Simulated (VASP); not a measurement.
# ScZn in VASP: notebook, part 2 of 2

VASP 6.6.1.

**3. Single point, PBEsol (18.61 Å³/atom)**

This run uses another cell than the first one, of 18.61 Å³/atom.

INCAR

```
PREC     = Accurate       # precision mode
ENCUT    = 520            # plane-wave cutoff, eV
EDIFF    = 1E-6           # SCF threshold, eV
ISMEAR   = -1             # smearing method
SIGMA    = 0.03           # smearing width, eV
LREAL    = F              # projectors in reciprocal space
LASPH    = T              # aspherical terms in the spheres
NELM     = 100            # most SCF steps
ALGO     = Normal         # electronic algorithm
ISIF     = 2              # what is computed and relaxed
LWAVE    = F              # write WAVECAR
LCHARG   = T              # write CHGCAR
GGA      = PS             # functional
LELF     = T              # ELF
LVHAR    = T            
NBANDS   = 18             # bands
```

KPOINTS

```
regular mesh
0
Gamma
  10 10 10
```

POSCAR

```
ScZn
1.0
    3.3387959029      0.0000000000      0.0000000000
    0.0000000000      3.3387959029      0.0000000000
    0.0000000000      0.0000000000      3.3387959029
Sc Zn
1 1
Direct
    0.0000000000      0.0000000000      0.0000000000
    0.5000000000      0.5000000000      0.5000000000
```

Potentials or basis: VASP PAW PBE potentials, release 64 (Sc_sv, Zn).

Launch:

```console
cat potpaw_PBE.64/Sc_sv/POTCAR potpaw_PBE.64/Zn/POTCAR > POTCAR
mpirun -np 1 vasp_std > vasp.out
```

OUTCAR:

```text
PREC = Accurate
   ENCUT = 520
   EDIFF = 1E-6
   ISMEAR = -1
   LREAL = F
   LASPH = T
   NELM = 100
   ISIF = 2
   GGA = PS

 ion  position               nearest neighbor table
   1  0.000  0.000  0.000-   2 2.89   2 2.89   2 2.89   2 2.89   2 2.89   2 2.89   2 2.89   2 2.89

   2  0.500  0.500  0.500-   1 2.89   1 2.89   1 2.89   1 2.89   1 2.89   1 2.89   1 2.89   1 2.89

  LATTYP: Found a simple cubic cell.
 ALAT       =     3.3387959029

  Lattice vectors:

 A1 = (   3.3387959029,   0.0000000000,   0.0000000000)
 A2 = (   0.0000000000,   3.3387959029,   0.0000000000)
 A3 = (   0.0000000000,   0.0000000000,   3.3387959029)

Analysis of symmetry for initial positions (statically):
=====================================================================
 Subroutine PRICEL returns:
 Original cell was already a primitive cell.

 Routine SETGRP: Setting up the symmetry group for a
 simple cubic supercell.

 Subroutine GETGRP returns: Found 48 space group operations
 (whereof 48 operations were pure point group operations)
 out of a pool of 48 trial point group operations.

The static configuration has the point symmetry O_h .

Analysis of symmetry for dynamics (positions and initial velocities):
=====================================================================
 Subroutine PRICEL returns:
 Original cell was already a primitive cell.

 Routine SETGRP: Setting up the symmetry group for a
 simple cubic supercell.

 Subroutine GETGRP returns: Found 48 space group operations
 (whereof 48 operations were pure point group operations)
 out of a pool of 48 trial point group operations.

The dynamic configuration has the point symmetry O_h .

 Subroutine INISYM returns: Found 48 space group operations
 (whereof 48 operations are pure point group operations),
 and found     1 'primitive' translations

----------------------------------------------------------------------------------------

                                     Primitive cell

  volume of cell :      37.2194

  direct lattice vectors                    reciprocal lattice vectors
     3.338795903  0.000000000  0.000000000     0.299509173  0.000000000  0.000000000
     0.000000000  3.338795903  0.000000000     0.000000000  0.299509173  0.000000000
     0.000000000  0.000000000  3.338795903     0.000000000  0.000000000  0.299509173

  length of vectors
     3.338795903  3.338795903  3.338795903     0.299509173  0.299509173  0.299509173

  position of ions in fractional coordinates (direct lattice)
     0.000000000  0.000000000  0.000000000
     0.500000000  0.500000000  0.500000000

  ion indices of the primitive-cell ions
   primitive index   ion index
                 1           1
                 2           2

----------------------------------------------------------------------------------------

 KPOINTS: regular mesh

Automatic generation of k-mesh.
 Grid dimensions read from file:
 generate k-points for:   10   10   10

 Generating k-lattice:

  Cartesian coordinates                     Fractional coordinates (reciprocal lattice)
     0.029950917  0.000000000  0.000000000     0.100000000  0.000000000  0.000000000
     0.000000000  0.029950917  0.000000000     0.000000000  0.100000000  0.000000000
     0.000000000  0.000000000  0.029950917     0.000000000  0.000000000  0.100000000

  Length of vectors
     0.029950917  0.029950917  0.029950917

  Shift w.r.t. Gamma in fractional coordinates (k-lattice)
     0.000000000  0.000000000  0.000000000

 Subroutine IBZKPT returns following result:
 ===========================================

 Found     56 irreducible k-points:

 Following reciprocal coordinates:
            Coordinates               Weight
  0.000000  0.000000  0.000000      1.000000
  0.100000  0.000000  0.000000      6.000000
  0.200000  0.000000  0.000000      6.000000
  0.300000  0.000000  0.000000      6.000000
  0.400000  0.000000  0.000000      6.000000
  0.500000  0.000000  0.000000      3.000000
[... 16 lines left out ...]
  0.200000  0.100000  0.100000     24.000000
  0.300000  0.100000  0.100000     24.000000
 [... further k-points ...]
   k-points           NKPTS =     56   k-points in BZ     NKDIM =     56   number of bands    NBANDS=     18
   number of dos      NEDOS =    301   number of ions     NIONS =      2
   total plane-waves  NPLWV =  21952
   dimension x,y,z NGX =    28 NGY =   28 NGZ =   28
   dimension x,y,z NGXF=    56 NGYF=   56 NGZF=   56
   ions per type =               1   1
   NGX,Y,Z   is equivalent  to a cutoff of  13.94, 13.94, 13.94 a.u.
   NGXF,Y,Z  is equivalent  to a cutoff of  27.88, 27.88, 27.88 a.u.
 SYSTEM =  unknown system
   PREC   = accura    normal or accurate (medium, high low for compatibility)
   ISTART =      0    job   : 0-new  1-cont  2-samecut
   ICHARG =      2    charge: 1-file 2-atom 10-const
   ISPIN  =      1    spin polarized calculation?
   LNONCOLLINEAR =      F non collinear calculations
   LSORBIT =      F    spin-orbit coupling
   LASPH  =      T    aspherical Exc in radial PAW
   ENCUT  =  520.0 eV  38.22 Ry    6.18 a.u.   6.21  6.21  6.21*2*pi/ulx,y,z
   NELM   =    100;   NELMIN=  2; NELMDL= -5     # of ELM steps
   EDIFF  = 0.1E-05   stopping-criterion for ELM
   LREAL  =      F    real-space projection
   EDIFFG = 0.1E-04   stopping-criterion for IOM
   NSW    =      0    number of steps for IOM
   IBRION =     -1    ionic relax: 0-MD 1-quasi-New 2-CG
   NFREE  =      0    steps in history (QN), initial steepest desc. (CG)
   ISIF   =      2    stress and relaxation
   ISYM   =      2    0-nonsym 1-usesym 2-fastsym
   POTIM  = 0.5000    time-step for ionic-motion
   TEBEG  =    0.0;   TEEND  =   0.0 temperature during run
   PSTRESS=    0.0 pullay stress
   NELECT =      23.0000    total number of electrons
   NUPDOWN=      -1.0000    fix difference up-down
   EMIN   =  10.00;   EMAX   =-10.00  energy-range for DOS
   EFERMI =   0.00;   METHOD = LEGACY
   ISMEAR =    -1;   SIGMA  =   0.03  broadening in eV -4-tet -1-fermi 0-gaus
   EFERMI_NEDOS =   21; number of points for ismear=-14 and -15
   IALGO  =     38    algorithm
   IMIX   =      4    mixing-type and parameters
     AMIX     =   0.40;   BMIX     =  1.00
     AMIX_MAG =   1.60;   BMIX_MAG =  1.00
  volume/ion in A,a.u.               =      18.61       125.58
  Fermi-wavevector in a.u.,A,eV,Ry     =   1.394422  2.635076 26.455342  1.944413
  Thomas-Fermi vector in A             =   2.517973
   LORBIT       =      0    0 simple, 1 ext, 2 COOP (PROOUT), +10 PAW based schemes
   GGA     = PS    functional components
   LHFCALC =     F    Hartree Fock is set to
   AEXX    =    0.0000 exact exchange contribution
   IVDW    =     0    specifies the selected vdW correction
   LEPSILON=     F    determine dielectric tensor
   LRPA    =     F    only Hartree local field effects (RPA)
 non-spin polarized calculation
  energy-cutoff  :      520.00
  volume of cell :       37.22
 maximum number of plane-waves:      1024
 NGX is ok and might be reduce to    28
   NGX = 13   NGY = 13   NGZ = 13

 number of electron      22.9999993 magnetization

 Free energy of the ion-electron system (eV)
  ---------------------------------------------------
  ext. energy  EPLUGINS =         0.00000000
  ---------------------------------------------------
  free energy    TOTEN  =        -8.95430172 eV

  energy without entropy =       -8.94840467  energy(sigma->0) =       -8.95135319

 E-fermi :   3.5888     XC(G=0): -10.9786

 val. band max:        3.5850213190   @ k =   0.5000   0.3000   0.1000
 cond. band min:       3.6027201833   @ k =   0.1000   0.0000   0.0000
 fundamental gap:      0.0176988643
 Fermi energy:         3.5888099529

 k-point     1 :       0.0000    0.0000    0.0000
  band No.  band energies     occupation
      1     -45.8601      2.00000
      2     -24.4946      2.00000
      3     -24.4946      2.00000
      4     -24.4946      2.00000
      5      -4.0730      2.00000
      6      -3.5641      2.00000
[... 10 lines left out ...]
     17       9.0267      0.00000
     18       9.0267      0.00000
[... 463 lines left out ...]
 k-point    24 :       0.3000    0.1000    0.1000
  band No.  band energies     occupation
      1     -45.8465      2.00000
      2     -24.6134      2.00000
      3     -24.5007      2.00000
      4     -24.4993      2.00000
      5      -3.4740      2.00000
      6      -3.4237      2.00000
[... 10 lines left out ...]
     17      10.5807      0.00000
     18      10.9720      0.00000

 [... further k-points ...]

------------------------ aborting loop because EDIFF is reached ----------------------------------------

  FORCE on cell =-STRESS in cart. coord.  units (eV):
  Direction    XX          YY          ZZ          XY          YZ          ZX
  --------------------------------------------------------------------------------------
  -------------------------------------------------------------------------------------
  Total       -0.5692591     -0.5692591     -0.5692591     -0.0000000     -0.0000000      0.0000000
  in kB      -24.5047871    -24.5047871    -24.5047871     -0.0000000     -0.0000000      0.0000000
  external PRESSURE =     -24.5047871 kB  Pullay stress =       0.0000000 kB

 VOLUME and BASIS-vectors are now :
 -----------------------------------------------------------------------------
  energy-cutoff  :      520.00
  volume of cell :       37.22
      direct lattice vectors                 reciprocal lattice vectors
     3.338795903  0.000000000  0.000000000     0.299509173  0.000000000  0.000000000
     0.000000000  3.338795903  0.000000000     0.000000000  0.299509173  0.000000000
     0.000000000  0.000000000  3.338795903     0.000000000  0.000000000  0.299509173

 POSITION                                       TOTAL-FORCE (eV/Angst)
 -----------------------------------------------------------------------------------
      0.00000      0.00000      0.00000         0.000000      0.000000      0.000000
      1.66940      1.66940      1.66940         0.000000      0.000000      0.000000
 -----------------------------------------------------------------------------------
    total drift:                                0.000000      0.000000      0.000000

  FREE ENERGIE OF THE ION-ELECTRON SYSTEM (eV)
  ---------------------------------------------------
  free  energy   TOTEN  =        -8.9543017183 eV

  energy  without entropy=       -8.9484046680  energy(sigma->0) =       -8.95135319
```

Run time: 35 s. Hardware: 1 thread of Intel Xeon Platinum 8259CL at 2.50GHz (Skylake/Cascade Lake), shared host; peak memory 0.18 GiB.

Results:

```
Free energy            : -8.9543 eV
Pressure               : -2.5 GPa
Band gap on the k mesh : zero (an odd number of electrons rules out a gap without spin polarisation)
```

Caveat: the PAW data sets were made with another functional, which shifts forces and pressure a little.

**4. Single point, PBEsol (19.17 Å³/atom)**

This run uses another cell than the first one, of 19.17 Å³/atom.

INCAR

```
ALGO = Normal ; EDIFF = 1E-6
ENCUT = 520 ; GGA = PS
ISIF = 2 ; ISMEAR = -1
LASPH = True ; LCHARG = False
LREAL = False ; LWAVE = False
NBANDS = 18 ; NELM = 80
PREC = Accurate ; SIGMA = 0.03
```

KPOINTS

```
k-points
0
Gamma
  10 10 10
```

POSCAR

```
ScZn
1.0
    3.3721860770      0.0000000000      0.0000000000
    0.0000000000      3.3721860770      0.0000000000
    0.0000000000      0.0000000000      3.3721860770
Sc Zn
1 1
Direct
    0.0000000000      0.0000000000      0.0000000000
    0.5000000000      0.5000000000      0.5000000000
```

Launch:

```console
cat potpaw_PBE.64/Sc_sv/POTCAR potpaw_PBE.64/Zn/POTCAR > POTCAR
mpirun -np 1 vasp_std > vasp.out
```

Wall time 38 s (1 thread of Intel Xeon Platinum 8259CL at 2.50GHz (Skylake/Cascade Lake), shared host); peak memory 0.18 GiB.

It converged, with:

| Item | Value |
| --- | --- |
| Free energy | -8.9303 eV |
| Pressure | -4.4 GPa |
| Band gap on the k mesh | zero (an odd number of electrons rules out a gap without spin polarisation) |

Levels at points of the mesh, in eV from the Fermi level:
```csv
k point,band 9,band 10,band 11,band 12,band 13,band 14,band 15,band 16
"(0.00, 0.00, 0.00)",-6.82,-6.82,0.08,0.08,2.82,2.82,2.82,5.30
"(0.50, 0.00, 0.00)",-6.79,-4.40,-3.58,0.36,1.18,1.18,2.85,3.77
"(0.50, 0.50, 0.00)",-6.65,-3.52,-0.60,-0.60,0.20,2.05,2.05,3.52
"(0.50, 0.50, 0.50)",-6.65,-1.63,-1.63,-1.63,0.68,3.58,3.58,4.85
```

Caveat: the cell stands under tension; the PAW data sets were made with another functional, which shifts forces and pressure a little.

**5. Single point, PBEsol (19.93 Å³/atom)**

This run uses another cell than the first one, of 19.93 Å³/atom.

INCAR

```
SYSTEM = ScZn
PREC     = Accurate       ! precision mode
ENCUT    = 520            ! plane-wave cutoff, eV
EDIFF    = 1E-6           ! SCF threshold, eV
ISMEAR   = -1             ! smearing method
SIGMA    = 0.03           ! smearing width, eV
LREAL    = .False.        ! projectors in reciprocal space
LASPH    = .True.         ! aspherical terms in the spheres
NELM     = 100            ! most SCF steps
ALGO     = Normal         ! electronic algorithm
ISIF     = 2              ! what is computed and relaxed
LWAVE    = .False.        ! write WAVECAR
LCHARG   = .False.        ! write CHGCAR
GGA      = PS             ! functional
NBANDS   = 18             ! bands
```

KPOINTS

```
regular mesh
0
Gamma
  10 10 10
  0 0 0
```

POSCAR

```
ScZn
1.0
    3.4157029551      0.0000000000      0.0000000000
    0.0000000000      3.4157029551      0.0000000000
    0.0000000000      0.0000000000      3.4157029551
Sc Zn
1 1
Direct
    0.0000000000      0.0000000000      0.0000000000
    0.5000000000      0.5000000000      0.5000000000
```

Potentials or basis: VASP PAW PBE potentials, release 64 (Sc_sv, Zn).

Launch:

```console
cat potpaw_PBE.64/Sc_sv/POTCAR potpaw_PBE.64/Zn/POTCAR > POTCAR
mpirun -np 1 vasp_std > vasp.out
```

OUTCAR:

```text
SYSTEM = ScZn
   PREC = Accurate
   ENCUT = 520
   EDIFF = 1E-6
   ISMEAR = -1
   LREAL = .False.
   LASPH = .True.
   NELM = 100
   ISIF = 2
   GGA = PS

 ion  position               nearest neighbor table
   1  0.000  0.000  0.000-   2 2.96   2 2.96   2 2.96   2 2.96   2 2.96   2 2.96   2 2.96   2 2.96

   2  0.500  0.500  0.500-   1 2.96   1 2.96   1 2.96   1 2.96   1 2.96   1 2.96   1 2.96   1 2.96

  LATTYP: Found a simple cubic cell.
 ALAT       =     3.4157029551

[... 692 lines left out ...]

------------------------ aborting loop because EDIFF is reached ----------------------------------------

  FORCE on cell =-STRESS in cart. coord.  units (eV):
  Direction    XX          YY          ZZ          XY          YZ          ZX
  --------------------------------------------------------------------------------------
  -------------------------------------------------------------------------------------
  Total       -1.6699082     -1.6699082     -1.6699082     -0.0000000      0.0000000     -0.0000000
  in kB      -67.1371503    -67.1371503    -67.1371503     -0.0000000      0.0000000     -0.0000000
  external PRESSURE =     -67.1371503 kB  Pullay stress =       0.0000000 kB

 VOLUME and BASIS-vectors are now :
 -----------------------------------------------------------------------------
  energy-cutoff  :      520.00
  volume of cell :       39.85
      direct lattice vectors                 reciprocal lattice vectors
     3.415702955  0.000000000  0.000000000     0.292765505  0.000000000  0.000000000
     0.000000000  3.415702955  0.000000000     0.000000000  0.292765505  0.000000000
     0.000000000  0.000000000  3.415702955     0.000000000  0.000000000  0.292765505

 POSITION                                       TOTAL-FORCE (eV/Angst)
 -----------------------------------------------------------------------------------
      0.00000      0.00000      0.00000         0.000000      0.000000      0.000000
      1.70785      1.70785      1.70785         0.000000      0.000000      0.000000
 -----------------------------------------------------------------------------------
    total drift:                                0.000000      0.000000      0.000000

  FREE ENERGIE OF THE ION-ELECTRON SYSTEM (eV)
  ---------------------------------------------------
  free  energy   TOTEN  =        -8.8778001867 eV

  energy  without entropy=       -8.8721453285  energy(sigma->0) =       -8.87497276
```

Wall time 39 s (1 thread of Intel Xeon Platinum 8259CL at 2.50GHz (Skylake/Cascade Lake), shared host); peak memory 0.18 GiB.

What came out:

| Quantity | Value |
| --- | --- |
| Free energy | -8.8778 eV |
| Pressure | -6.7 GPa |
| Band gap on the k mesh | zero (an odd number of electrons rules out a gap without spin polarisation) |

Levels at points of the mesh, in eV from the Fermi level:
```tsv
k point	band 9	band 10	band 11	band 12	band 13	band 14	band 15	band 16
(0.00, 0.00, 0.00)	-6.77	-6.77	0.08	0.08	2.69	2.69	2.69	5.14
(0.50, 0.00, 0.00)	-6.75	-4.37	-3.50	0.36	1.14	1.14	2.72	3.59
(0.50, 0.50, 0.00)	-6.62	-3.46	-0.61	-0.61	0.16	1.95	1.95	3.35
(0.50, 0.50, 0.50)	-6.61	-1.54	-1.54	-1.54	0.53	3.41	3.41	4.65
```

Caveat: the cell stands under tension; the PAW data sets were made with another functional, which shifts forces and pressure a little.

**6. Single point, PBEsol (zz strain of -2 %)**

Changes to INCAR since step 5:

```diff
@@ -8,3 +8,3 @@
 LASPH    = .True.         ! aspherical terms in the spheres
-NELM     = 100            ! most SCF steps
+NELM     = 80             ! most SCF steps
 ALGO     = Normal         ! electronic algorithm
@@ -12,4 +12,6 @@
 LWAVE    = .False.        ! write WAVECAR
-LCHARG   = .False.        ! write CHGCAR
+LCHARG   = .True.         ! write CHGCAR
 GGA      = PS             ! functional
+LELF     = .True.         ! ELF
+LVHAR    = .True.       
 NBANDS   = 18             ! bands
```

KPOINTS

```
Automatic mesh
0
Gamma
  10 10 10
  0 0 0
```

POSCAR

```
ScZn
1.0
    3.3500000000      0.0000000000      0.0000000000
    0.0000000000      3.3500000000      0.0000000000
    0.0000000000      0.0000000000      3.2830000000
Sc Zn
1 1
Direct
    0.0000000000      0.0000000000      0.0000000000
    0.5000000000      0.5000000000      0.5000000000
```

Potentials or basis: VASP PAW PBE potentials, release 64 (Sc_sv, Zn).

Launch:

```console
cat potpaw_PBE.64/Sc_sv/POTCAR potpaw_PBE.64/Zn/POTCAR > POTCAR
mpirun -np 1 vasp_std > vasp.out
```

It took 76 s on 1 thread of Intel Xeon Platinum 8259CL at 2.50GHz (Skylake/Cascade Lake), shared host; peak memory 0.21 GiB.

It converged, with:

- Free energy: -8.9572 eV
- Pressure: -1.7 GPa
- Band gap on the k mesh: zero (an odd number of electrons rules out a gap without spin polarisation)

Stress tensor (GPa, compression positive):
```
-2.06  0.00  0.00
 0.00 -2.06  0.00
 0.00  0.00 -0.97
```

Levels at points of the mesh, in eV from the Fermi level:
```csv
k point,band 8,band 9,band 10,band 11,band 12,band 13,band 14,band 15
"(0.00, 0.00, 0.00)",-6.88,-6.87,-6.87,0.06,0.08,2.92,2.99,2.99
"(0.50, 0.00, 0.00)",-6.93,-6.84,-4.49,-3.69,0.33,1.15,1.36,3.01
"(0.50, 0.50, 0.00)",-6.98,-6.70,-3.67,-0.67,-0.67,0.15,2.22,2.22
"(0.00, 0.00, 0.50)",-6.95,-6.85,-4.32,-3.62,0.40,1.14,1.14,2.96
"(0.50, 0.00, 0.50)",-7.00,-6.69,-3.55,-0.60,-0.53,0.28,2.07,2.14
"(0.50, 0.50, 0.50)",-6.69,-6.68,-1.74,-1.74,-1.70,0.84,3.73,3.81
```

Caveat: the cell differs from its parent crystal (zz strain of -2 %); the PAW data sets were made with another functional, which shifts forces and pressure a little.

**7. Summary**

| cell | gap on the mesh (eV) | pressure (GPa) |
| --- | --- | --- |
| a = 3.305 Å, 2 atoms | none | 0.0 |
| a = 3.339 Å, 2 atoms | none | -2.5 |
| a = 3.372 Å, 2 atoms | none | -4.4 |
| a = 3.416 Å, 2 atoms | none | -6.7 |
| a = 3.350, b = 3.350, c = 3.283 Å, 2 atoms | none | -1.7 |

Alike in all rows: task single point; level PBEsol; potentials or basis VASP PAW PBE potentials, release 64 (Sc_sv, Zn); no spin polarisation; k mesh 10 × 10 × 10; cutoff (eV) 520; smearing fermi-dirac 0.03 eV.

Caveats: the PAW data sets were made with another functional, which shifts forces and pressure a little; the cell stands under tension (at least some runs).

Total energies depend on the potentials used, so only differences within one code and one set of settings carry meaning.
